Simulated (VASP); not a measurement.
# Cs3GaF6 (Fm-3m) in VASP: further runs, part 2 of 2

VASP 6.6.1.

### 3 Relaxation of cell and atoms, PBEsol+D3(BJ)

This run uses another cell than the first one, of 21.08 Å³/atom.

INCAR

```
SYSTEM = Cs3GaF6
PREC = Accurate
ENCUT = 600
EDIFF = 1E-7
ISMEAR = 0
SIGMA = 0.02
LREAL = .False.
LASPH = .True.
NELM = 100
ALGO = Normal
ISIF = 3
LWAVE = .False.
LCHARG = .False.
GGA = PS
IVDW = 12
IBRION = 2
NSW = 100
EDIFFG = -0.002
```

KPOINTS

```
Automatic mesh
0
Gamma
  4 4 4
  0 0 0
```

POSCAR

```
Cs3GaF6
1.0
    0.0000000000      4.7239000000      4.7239000000
    4.7239000000      0.0000000000      4.7239000000
    4.7239000000      4.7239000000      0.0000000000
Cs Ga F
3 1 6
Direct
    0.7500000000      0.7500000000      0.7500000000
    0.2500000000      0.2500000000      0.2500000000
    0.0000000000      0.0000000000      0.0000000000
    0.5000000000      0.5000000000      0.5000000000
    0.2965000000      0.7035000000      0.7035000000
    0.7035000000      0.2965000000      0.7035000000
    0.7035000000      0.2965000000      0.2965000000
    0.2965000000      0.7035000000      0.2965000000
    0.7035000000      0.7035000000      0.2965000000
    0.2965000000      0.2965000000      0.7035000000
```

Potentials or basis: VASP PAW PBE potentials, release 64 (Cs_sv, Ga_d, F).

Launch:

```sh
$ cat potpaw_PBE.64/Cs_sv/POTCAR potpaw_PBE.64/Ga_d/POTCAR potpaw_PBE.64/F/POTCAR > POTCAR
$ mpirun -np 1 vasp_std > vasp.out
```

OUTCAR:

```text
SYSTEM = Cs3GaF6
   PREC = Accurate
   ENCUT = 600
   EDIFF = 1E-7
   ISMEAR = 0
   LREAL = .False.
   LASPH = .True.
   NELM = 100
   ISIF = 3
   GGA = PS
   IVDW = 12
   IBRION = 2
   NSW = 100
   EDIFFG = -0.002
 IVDW          = 12

 ion  position               nearest neighbor table
   1  0.750  0.750  0.750-
   2  0.250  0.250  0.250-
   3  0.000  0.000  0.000-
   4  0.500  0.500  0.500-   5 1.92   6 1.92   7 1.92   8 1.92   9 1.92  10 1.92
   5  0.297  0.703  0.703-   4 1.92
   6  0.703  0.297  0.703-   4 1.92
   7  0.703  0.297  0.297-   4 1.92
   8  0.297  0.703  0.297-   4 1.92
   9  0.703  0.703  0.297-   4 1.92
  10  0.297  0.297  0.703-   4 1.92

  LATTYP: Found a face centered cubic cell.
 ALAT       =     9.4478000000

  Lattice vectors:

 A1 = (   0.0000000000,   4.7239000000,   4.7239000000)
 A2 = (   4.7239000000,   0.0000000000,   4.7239000000)
 A3 = (   4.7239000000,   4.7239000000,   0.0000000000)

Analysis of symmetry for initial positions (statically):
=====================================================================
 Subroutine PRICEL returns:
 Original cell was already a primitive cell.

 Routine SETGRP: Setting up the symmetry group for a
 face centered cubic supercell.

 Subroutine GETGRP returns: Found 48 space group operations
 (whereof 48 operations were pure point group operations)
 out of a pool of 48 trial point group operations.

The static configuration has the point symmetry O_h .

Analysis of symmetry for dynamics (positions and initial velocities):
=====================================================================
 Subroutine PRICEL returns:
 Original cell was already a primitive cell.

 Routine SETGRP: Setting up the symmetry group for a
 face centered cubic supercell.

 Subroutine GETGRP returns: Found 48 space group operations
 (whereof 48 operations were pure point group operations)
 out of a pool of 48 trial point group operations.

The dynamic configuration has the point symmetry O_h .

[... 105 lines left out ...]
   POTIM  = 0.5000    time-step for ionic-motion
   TEBEG  =    0.0;   TEEND  =   0.0 temperature during run
   PSTRESS=    0.0 pullay stress
   NELECT =      82.0000    total number of electrons
   NUPDOWN=      -1.0000    fix difference up-down
   EMIN   =  10.00;   EMAX   =-10.00  energy-range for DOS
   EFERMI =   0.00;   METHOD = LEGACY
   ISMEAR =     0;   SIGMA  =   0.02  broadening in eV -4-tet -1-fermi 0-gaus
   EFERMI_NEDOS =   21; number of points for ismear=-14 and -15
   IALGO  =     38    algorithm
   IMIX   =      4    mixing-type and parameters
     AMIX     =   0.40;   BMIX     =  1.00
     AMIX_MAG =   1.60;   BMIX_MAG =  1.00
  volume/ion in A,a.u.               =      21.08       142.27
  Fermi-wavevector in a.u.,A,eV,Ry     =   1.195002  2.258227 19.429536  1.428031
  Thomas-Fermi vector in A             =   2.330979
   LORBIT       =      0    0 simple, 1 ext, 2 COOP (PROOUT), +10 PAW based schemes
   GGA     = PS    functional components
   LHFCALC =     F    Hartree Fock is set to
   AEXX    =    0.0000 exact exchange contribution
   IVDW    =    12    specifies the selected vdW correction
   LEPSILON=     F    determine dielectric tensor
   LRPA    =     F    only Hartree local field effects (RPA)
 conjugate gradient relaxation of ions
 non-spin polarized calculation
 Gauss-broadening in eV      SIGMA  =   0.02
  energy-cutoff  :      600.00
  volume of cell :      210.83
 maximum number of plane-waves:      7119
 NGX is ok and might be reduce to    54
   NGX = 27   NGY = 27   NGZ = 27

--------------------------------------- Ionic step        1  -------------------------------------------

 number of electron      82.0000061 magnetization

 Free energy of the ion-electron system (eV)
  ---------------------------------------------------
  ext. energy  EPLUGINS =         0.00000000
  ---------------------------------------------------
  free energy    TOTEN  =       -45.85445636 eV

  energy without entropy =      -45.85445636  energy(sigma->0) =      -45.85445636

------------------------ aborting loop because EDIFF is reached ----------------------------------------

 Edisp (eV)   -1.29120

 E8    (eV) :    -0.9323
[... 129 lines left out ...]
  FREE ENERGIE OF THE ION-ELECTRON SYSTEM (eV)
  ---------------------------------------------------
  free  energy   TOTEN  =       -47.2068643148 eV

  energy  without entropy=      -47.2068643148  energy(sigma->0) =      -47.20686431

[... ionic steps 4 to 9 ...]

--------------------------------------- Ionic step       10  -------------------------------------------

 number of electron      81.9999994 magnetization

------------------------ aborting loop because EDIFF is reached ----------------------------------------
[... 91 lines left out ...]
--------------------------------------- Ionic step       12  -------------------------------------------

 number of electron      81.9999994 magnetization

 Free energy of the ion-electron system (eV)
  ---------------------------------------------------
  ext. energy  EPLUGINS =         0.00000000
  ---------------------------------------------------
  free energy    TOTEN  =       -45.85674568 eV

  energy without entropy =      -45.85674568  energy(sigma->0) =      -45.85674568

 E-fermi :  -1.3831     XC(G=0):  -9.2392

 val. band max:       -1.4785538217   @ k =   0.5000   0.0000   0.0000
 cond. band min:       4.6226947185   @ k =   0.0000   0.0000   0.0000
 fundamental gap:      6.1012485403
 Fermi energy:        -1.3831077619

 k-point     1 :       0.0000    0.0000    0.0000
  band No.  band energies     occupation
      1     -21.7239      2.00000
      2     -21.0795      2.00000
      3     -21.0795      2.00000
      4     -21.0795      2.00000
      5     -20.9808      2.00000
      6     -20.9808      2.00000
[... 446 lines left out ...]
  FREE ENERGIE OF THE ION-ELECTRON SYSTEM (eV)
  ---------------------------------------------------
  free  energy   TOTEN  =       -47.2309540264 eV

  energy  without entropy=      -47.2309540264  energy(sigma->0) =      -47.23095403

 reached required accuracy - stopping structural energy minimisation
```

OSZICAR:

```text
N       E                     dE             d eps       ncg     rms          rms(c)
DAV:   1     0.993529032601E+03    0.99353E+03   -0.41475E+04   841   0.200E+03
DAV:   2     0.973486999031E+02   -0.89618E+03   -0.85148E+03   968   0.538E+02
DAV:   3    -0.443669969587E+02   -0.14172E+03   -0.14046E+03   872   0.183E+02
[... 117 lines left out ...]
DAV:   1    -0.458567528605E+02    0.13328E-03   -0.99674E-04   786   0.183E-01    0.214E-02
DAV:   2    -0.458567465258E+02    0.63347E-05   -0.41684E-05  1006   0.361E-02    0.577E-03
DAV:   3    -0.458567457249E+02    0.80092E-06   -0.22610E-06  1121   0.155E-02    0.238E-03
DAV:   4    -0.458567456164E+02    0.10845E-06   -0.63777E-07  1023   0.898E-03    0.709E-04
DAV:   5    -0.458567456768E+02   -0.60330E-07   -0.16855E-07   627   0.255E-03
  12 F= -.47230954E+02 E0= -.47230954E+02  d E =-.122236E-05
```

Run time: 19 min. Hardware: 1 thread of Intel Xeon Platinum 8488C (Sapphire Rapids), shared host; peak memory 0.49 GiB.

What came out:

- Free energy: -47.2310 eV
- Relaxed volume: 19.83 Å³/atom
- Relaxed cell: a = 6.546 Å, b = 6.546 Å, c = 6.546 Å, α = 60.00°, β = 60.00°, γ = 60.00°
- Space group after relaxing (to 0.1 Å): Fm-3m (No. 225)
- Energy gained by relaxing: 8.5 meV/atom
- Ionic steps: 12
- Pressure after relaxing: 0.0 GPa
- Band gap on the k mesh: 6.10 eV (least direct gap 6.28 eV)
- Dispersion energy per atom: -0.137 eV

Step by step:
| step | energy change (eV) | largest force (eV/Å) | pressure (GPa) | volume (Å³) |
| --- | --- | --- | --- | --- |
| 1 | 0.0000 | 0.0581 | -2.14 | 210.83 |
| 2 | -0.0611 | 0.3107 | -0.18 | 202.37 |
| 3 | -0.0612 | 0.3234 | -0.11 | 202.11 |
| 4 | -0.0822 | 0.1219 | -0.01 | 199.54 |
| 5 | -0.0852 | 0.0060 | 0.06 | 198.08 |
| 6 | -0.0853 | 0.0125 | 0.06 | 198.16 |
| 7 | -0.0853 | 0.0024 | -0.03 | 198.47 |
| 8 | -0.0853 | 0.0023 | 0.00 | 198.37 |
| 9 | -0.0853 | 0.0027 | 0.00 | 198.37 |
| 10 | -0.0853 | 0.0075 | 0.03 | 198.26 |
| 11 | -0.0853 | 0.0030 | 0.00 | 198.36 |
| 12 | -0.0853 | 0.0009 | 0.00 | 198.34 |

Final structure:
```xyz
10
Lattice="0.0000 4.6287 4.6287 4.6287 0.0000 4.6287 4.6287 4.6287 0.0000" Properties=species:S:1:pos:R:3 pbc="T T T"
Cs    6.9431    6.9431    6.9431
Cs    2.3144    2.3144    2.3144
Cs    0.0000    4.6287    4.6287
Ga    4.6287    4.6287    4.6287
F     6.5329    4.6287    4.6287
F     4.6287    6.5329    4.6287
F     2.7245    4.6287    4.6287
F     4.6287    2.7245    4.6287
F     4.6287    4.6287    6.5329
F     4.6287    4.6287    2.7245
```

Levels at points of the mesh, in eV from the valence-band top:
| k point | band 38 | band 39 | band 40 | band 41 | band 42 | band 43 | band 44 | band 45 |
| --- | --- | --- | --- | --- | --- | --- | --- | --- |
| (0.00, 0.00, 0.00) | -0.50 | -0.18 | -0.18 | -0.18 | 6.10 | 7.58 | 7.58 | 8.84 |
| (0.50, 0.00, 0.00) | -0.27 | -0.24 | 0.00 | 0.00 | 7.86 | 8.22 | 8.60 | 8.60 |
| (0.50, 0.50, 0.00) | -0.37 | -0.33 | -0.33 | -0.19 | 7.52 | 7.91 | 8.21 | 8.29 |

Caveat: the PAW data sets were made with another functional, which shifts forces and pressure a little; spin-orbit coupling is left out, which moves the levels of the heavy elements. A k mesh can miss the band edges.

### 4 Single point, PBEsol+D3(BJ)

This run uses another cell than the first one, of 21.08 Å³/atom.

INCAR

```
  PREC = Accurate
  ENCUT = 520
  EDIFF = 1E-6
  ISMEAR = 0
  SIGMA = 0.1
  LREAL = False
  LASPH = True
  NELM = 100
  ALGO = Normal
  ISIF = 2
  LWAVE = False
  LCHARG = False
  GGA = PS
  IVDW = 12
  NBANDS = 52
```

KPOINTS

```
Automatic mesh
0
Gamma
  4 4 4
```

POSCAR is that of step 3.

Potentials or basis: VASP PAW PBE potentials, release 64 (Cs_sv, Ga_d, F).

Launch:

```sh
$ cat potpaw_PBE.64/Cs_sv/POTCAR potpaw_PBE.64/Ga_d/POTCAR potpaw_PBE.64/F/POTCAR > POTCAR
$ mpirun -np 1 vasp_std > vasp.out
```

OUTCAR:

```text
PREC = Accurate
   ENCUT = 520
   EDIFF = 1E-6
   ISMEAR = 0
   LREAL = False
   LASPH = True
   NELM = 100
   ISIF = 2
   GGA = PS
   IVDW = 12
 IVDW          = 12

 ion  position               nearest neighbor table
   1  0.750  0.750  0.750-
   2  0.250  0.250  0.250-
   3  0.000  0.000  0.000-
   4  0.500  0.500  0.500-   5 1.92   6 1.92   7 1.92   8 1.92   9 1.92  10 1.92
   5  0.297  0.703  0.703-   4 1.92
   6  0.703  0.297  0.703-   4 1.92
   7  0.703  0.297  0.297-   4 1.92
   8  0.297  0.703  0.297-   4 1.92
   9  0.703  0.703  0.297-   4 1.92
  10  0.297  0.297  0.703-   4 1.92

  LATTYP: Found a face centered cubic cell.
 ALAT       =     9.4478000000

  Lattice vectors:

 A1 = (   0.0000000000,   4.7239000000,   4.7239000000)
 A2 = (   4.7239000000,   0.0000000000,   4.7239000000)
 A3 = (   4.7239000000,   4.7239000000,   0.0000000000)

Analysis of symmetry for initial positions (statically):
[... 178 lines left out ...]
 Fermi energy:        -1.3399982269

 k-point     1 :       0.0000    0.0000    0.0000
  band No.  band energies     occupation
      1     -21.8182      2.00000
      2     -21.2297      2.00000
      3     -21.2297      2.00000
      4     -21.2297      2.00000
      5     -21.1386      2.00000
      6     -21.1386      2.00000
[... 429 lines left out ...]
     51       7.9493      0.00000
     52       8.5206      0.00000

------------------------ aborting loop because EDIFF is reached ----------------------------------------

 Edisp (eV)   -1.29120

 E8    (eV) :    -0.9323

  FORCE on cell =-STRESS in cart. coord.  units (eV):
  Direction    XX          YY          ZZ          XY          YZ          ZX
  --------------------------------------------------------------------------------------
  -------------------------------------------------------------------------------------
  Total      -2.74347    -2.74347    -2.74347    -0.00000     0.00000     0.00000
  in kB     -20.84867   -20.84867   -20.84867    -0.00000     0.00000     0.00000
  external pressure =      -20.85 kB  Pullay stress =        0.00 kB

 VOLUME and BASIS-vectors are now :
 -----------------------------------------------------------------------------
  energy-cutoff  :      520.00
  volume of cell :      210.83
      direct lattice vectors                 reciprocal lattice vectors
     0.000000000  4.723900000  4.723900000    -0.105844747  0.105844747  0.105844747
     4.723900000  0.000000000  4.723900000     0.105844747 -0.105844747  0.105844747
     4.723900000  4.723900000  0.000000000     0.105844747  0.105844747 -0.105844747

 POSITION                                       TOTAL-FORCE (eV/Angst)
 -----------------------------------------------------------------------------------
      7.08585      7.08585      7.08585        -0.000000      0.000000     -0.000000
      2.36195      2.36195      2.36195        -0.000000      0.000000     -0.000000
      0.00000      0.00000      0.00000        -0.000000      0.000000     -0.000000
      4.72390      4.72390      4.72390        -0.000000      0.000000     -0.000000
      6.64653      4.72390      4.72390        -0.057115      0.000000     -0.000000
      4.72390      6.64653      4.72390        -0.000000     -0.057115     -0.000000
      2.80127      4.72390      4.72390         0.057115      0.000000     -0.000000
      4.72390      2.80127      4.72390        -0.000000      0.057115     -0.000000
      4.72390      4.72390      6.64653        -0.000000      0.000000     -0.057115
      4.72390      4.72390      2.80127        -0.000000      0.000000      0.057115
 -----------------------------------------------------------------------------------
    total drift:                                0.000000      0.000000      0.000000

  FREE ENERGIE OF THE ION-ELECTRON SYSTEM (eV)
  ---------------------------------------------------
  free  energy   TOTEN  =       -47.1341090754 eV

  energy  without entropy=      -47.1341090754  energy(sigma->0) =      -47.13410908
```

stdout:

```text
POSCAR found type information on POSCAR CsGaF
 POSCAR found :  3 types and      10 ions
 scaLAPACK will be used
 -----------------------------------------------------------------------------
|                                                                             |
|                                                                             |
|     You enforced a specific xc type in the INCAR file but a different       |
|     I HOPE YOU KNOW WHAT YOU ARE DOING!                                     |
|                                                                             |
 -----------------------------------------------------------------------------

 LDA part: xc-table for (Slater+PW92), standard interpolation
 POSCAR, INCAR and KPOINTS ok, starting setup
 FFT: planning ... GRIDC
 FFT: planning ... GRID_SOFT
 FFT: planning ... GRID
 WAVECAR not read
 entering main loop
```

Wall time 2.2 min (1 thread of Intel Xeon Platinum 8488C (Sapphire Rapids), shared host); peak memory 0.37 GiB.

Results:

| Property | Result |
| --- | --- |
| Free energy | -47.1341 eV |
| Pressure | -2.1 GPa |
| Largest force | 0.057 eV/Å |
| Band gap on the k mesh | 5.88 eV (least direct gap 5.91 eV) |
| Dispersion energy per atom | -0.129 eV |

Forces on the atoms (eV/Å):
```
Cs   0.000  0.000  0.000
Cs   0.000  0.000  0.000
Cs   0.000  0.000  0.000
Ga   0.000  0.000  0.000
F   -0.057  0.000  0.000
F    0.000 -0.057  0.000
F    0.057  0.000  0.000
F    0.000  0.057  0.000
F    0.000  0.000 -0.057
F    0.000  0.000  0.057
```

Caveat: the PAW data sets were made with another functional, which shifts forces and pressure a little; spin-orbit coupling is left out, which moves the levels of the heavy elements. A k mesh can miss the band edges.

### 5 Overview

```tsv
task	cell	cutoff (eV)	smearing	gap on the mesh (eV)	pressure (GPa)	largest force (eV/Å)
single point	a = 6.549 Å, angles 60.0°, 10 atoms, atomic positions A	520	gaussian 0.02 eV	6.10	0.1	0.06
relaxation of cell and atoms	relaxed from a = 6.681 Å, angles 60.0°, 10 atoms, atomic positions B	600	gaussian 0.02 eV	6.10	0.0	-
single point	a = 6.681 Å, angles 60.0°, 10 atoms, atomic positions B	520	gaussian 0.1 eV	5.88	-2.1	0.06
```

Alike in all rows: level PBEsol+D3(BJ); potentials or basis VASP PAW PBE potentials, release 64 (Cs_sv, Ga_d, F); no spin polarisation; k mesh 4 × 4 × 4.

Caveats: the PAW data sets were made with another functional, which shifts forces and pressure a little; spin-orbit coupling is left out, which moves the levels of the heavy elements.

Absolute energies hang on the potentials; compare differences alone.
